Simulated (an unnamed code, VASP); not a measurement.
# LaSe (Fm-3m): VASP beside the unnamed code, part 2 of 2

One calculation is typed for both programs; each brings its own data sets. How far apart do they land? The cell is taken from a series of runs on this material, whose earlier steps may have relaxed, scaled, displaced or heated it; both programs get it as it stands.

VASP 6.6.1 and the unnamed code.

So far: Starting point; the unnamed code: relaxation of cell and atoms, PBEsol; VASP: relaxation of cell and atoms, PBEsol.

### 3. VASP: relaxation of cell and atoms, PBEsol (continued)

Level of this step: VASP Kohn-Sham DFT of a periodic cell, PBEsol, VASP PAW PBE potentials, recommended; plane waves and PAW (La, Se) (VASP).

Numbers of over 12 decimals in the logs are rounded to 6 here.

From OUTCAR (step 3):

```text
 ion  position               nearest neighbor table
   1  0.000  0.000  0.000-   2 3.05   2 3.05   2 3.05   2 3.05   2 3.05   2 3.05
   2  0.500  0.500  0.500-   1 3.05   1 3.05   1 3.05   1 3.05   1 3.05   1 3.05

----------------------------------------------------------------------------------------

  volume of cell :      56.8259

  direct lattice vectors                    reciprocal lattice vectors
     0.000000000  3.051445100  3.051445100    -0.163856790  0.163856790  0.163856790
     3.051445100  0.000000000  3.051445100     0.163856790 -0.163856790  0.163856790
     3.051445100  3.051445100  0.000000000     0.163856790  0.163856790 -0.163856790

 Following reciprocal coordinates:
            Coordinates               Weight
  0.000000  0.000000  0.000000      1.000000
  0.090909  0.000000  0.000000      8.000000
  0.181818  0.000000  0.000000      8.000000
  0.272727  0.000000  0.000000      8.000000
  0.363636  0.000000  0.000000      8.000000
  0.454545  0.000000  0.000000      8.000000
  0.090909  0.090909  0.000000      6.000000
  0.181818  0.090909  0.000000     24.000000
  0.272727  0.090909  0.000000     24.000000
  0.363636  0.090909  0.000000     24.000000
  0.454545  0.090909  0.000000     24.000000
 -0.454545  0.090909  0.000000     24.000000
 -0.363636  0.090909  0.000000     24.000000
 -0.272727  0.090909  0.000000     24.000000
 -0.181818  0.090909  0.000000     24.000000
 -0.090909  0.090909  0.000000     12.000000
  0.181818  0.181818  0.000000      6.000000
  0.272727  0.181818  0.000000     24.000000
  0.363636  0.181818  0.000000     24.000000
  0.454545  0.181818  0.000000     24.000000
 -0.454545  0.181818  0.000000     24.000000
 -0.363636  0.181818  0.000000     24.000000
 -0.272727  0.181818  0.000000     24.000000
 -0.181818  0.181818  0.000000     12.000000
 [... further k-points ...]
   k-points           NKPTS =     56   k-points in BZ     NKDIM =     56   number of bands    NBANDS=     12
   number of dos      NEDOS =    301   number of ions     NIONS =      2
[...]
2      -9.2703      2.00000
      3      -8.7297      2.00000
      4      -8.7076      2.00000
      5      -5.3362      2.00000
      6       3.3779      2.00000
      7       4.2608      2.00000
      8       4.4359      2.00000
      9       7.9039      1.85596
     10       9.0056      0.00000
     11       9.1630      0.00000
     12       9.6587      0.00000

 k-point    10 :       0.3636    0.0909    0.0000
  band No.  band energies     occupation
      1     -25.0449      2.00000
      2      -9.5091      2.00000
      3      -8.7380      2.00000
      4      -8.7232      2.00000
      5      -5.0248      2.00000
      6       2.9227      2.00000
      7       3.8486      2.00000
      8       4.0357      2.00000
      9       8.2631      0.01934
     10       9.3049      0.00000
     11       9.4542      0.00000
     12       9.7869      0.00000

 k-point    11 :       0.4545    0.0909    0.0000
  band No.  band energies     occupation
      1     -25.0342      2.00000
      2      -9.6621      2.00000
      3      -8.7425      2.00000
      4      -8.7363      2.00000
      5      -4.8132      2.00000
      6       2.6102      2.00000
      7       3.6486      2.00000
      8       3.7417      2.00000
      9       8.7545      0.00000
     10       9.4589      0.00000
     11       9.5617      0.00000
     12       9.8425      0.00000

 k-point    12 :      -0.4545    0.0909    0.0000
  band No.  band energies     occupation
      1     -25.0313      2.00000
      2      -9.7028      2.00000
      3      -8.7591      2.00000
      4      -8.7253      2.00000
      5      -4.7501      2.00000
      6       2.5100      2.00000
      7       3.5994      2.00000
      8       3.6667      2.00000
      9       9.0502      0.00000
     10       9.4675      0.00000
     11       9.5260      0.00000
     12       9.8369      0.00000

 [... further k-points ...]

------------------------ aborting loop because EDIFF is reached ----------------------------------------

  FORCE on cell =-STRESS in cart. coord.  units (eV):
  Direction    XX          YY          ZZ          XY          YZ          ZX
  --------------------------------------------------------------------------------------
  augment   -47.64610   -47.64610   -47.64610    -0.00000    -0.00000    -0.00000
  -------------------------------------------------------------------------------------
  Total       -0.0040070     -0.0040070     -0.0040070      0.0000000      0.0000000      0.0000000
  in kB       -0.1177025     -0.1177025     -0.1177025      0.0000000      0.0000000      0.0000000
  external PRESSURE =      -0.1177025 kB  Pullay stress =       0.0000000 kB

 VOLUME and BASIS-vectors are now :
 -----------------------------------------------------------------------------
  energy-cutoff  :      600.00
  volume of cell :       54.54
      direct lattice vectors                 reciprocal lattice vectors
     0.000000000  3.010022465  3.010022465    -0.166111717  0.166111717  0.166111717
     3.010022465  0.000000000  3.010022465     0.166111717 -0.166111717  0.166111717
     3.010022465  3.010022465 -0.000000000     0.166111717  0.166111717 -0.166111717

 POSITION                                       TOTAL-FORCE (eV/Angst)
 -----------------------------------------------------------------------------------
      0.00000      0.00000      0.00000         0.000000      0.000000      0.000000
      3.01002      3.01002      3.01002         0.000000     -0.000000     -0.000000
 -----------------------------------------------------------------------------------
    total drift:                                0.000000      0.000000      0.000000

  FREE ENERGIE OF THE ION-ELECTRON SYSTEM (eV)
  ---------------------------------------------------
  free  energy   TOTEN  =       -13.2585334044 eV

  energy  without entropy=      -13.2488182990  energy(sigma->0) =      -13.25367585

 reached required accuracy - stopping structural energy minimisation

[... 12 further parts left out ...]
```

CONTCAR:

```
LaSe
   1.00000000000000
     0.0000000000000000    3.0100224650414513    3.0100224650414513
     3.0100224650414513    0.0000000000000000    3.0100224650414513
     3.0100224650414513    3.0100224650414513   -0.0000000000000000
  La              Se
     1     1
Direct
     0.0000000000000000    0.0000000000000000    0.0000000000000000
     0.5000000000000000    0.5000000000000000    0.5000000000000000
```

### 4. Differences

Known differences besides the potentials themselves: the data sets hold 27 valence electrons in the unnamed code (on its default PAW (the set named soft_2) files) and 17 in VASP; the cutoff is 420 eV in the unnamed code and 600 eV in VASP; the unnamed code makes its cores anew for this functional, VASP keeps those of its PBE data sets; the unnamed code adds a Pulay correction to the stress that steers its cell, VASP none. Total energies have different zeros and are not compared.

Compared:

| quantity | unnamed code | VASP | difference |
| --- | --- | --- | --- |
| volume (Å³) | 54.53 | 54.54 | -0.03 % |
| edge a after relaxation, in the typed setting (Å) | 4.256 | 4.257 | -0.01 % |

### 5. Summary of results

```yaml
difference_in_volume_relaxation_of_cell_and_atoms_pbesol: -0.029 %
```

What this shows: The difference in volume is -0.029 % (relaxation of cell and atoms, PBEsol), within the 1.2 % picked in this series as the mark of a large difference, as far as the stopping tolerances let one tell. The data sets hold unlike numbers of valence electrons (27 in the unnamed code and 17 in VASP), so part of the differences may come from the potentials. Such differences can come from data sets, numerical settings and the points named under the comparisons, not from the functional's error against experiment.

Run times and hardware (cell relaxation, PBEsol, LaSe, 2 atoms, k-mesh 11×11×11), on shared hosts:

| program | cutoff | hardware | wall time |
| --- | --- | --- | --- |
| VASP | 600 eV | 1 MPI rank of an x86-64 processor (model not recorded) | not given |
| unnamed code | 420 eV | 1 thread of Arm Neoverse V2 | 15 s |

[Lines on the potential files, build, host, timing and source positions are cut from VASP's logs without a mark.]

[Logs are printed without paths, hosts, clocks, repeated set-up lines and the standing remarks that a program may print on its own settings, such as how far it seeks lower states.]

[Hosts, paths, dates, database ids (printed as entryN), source tags and the programs' standing remarks are cut or masked in the printed files.]

[VASP runs that did not converge can be left out without a line of their own.]
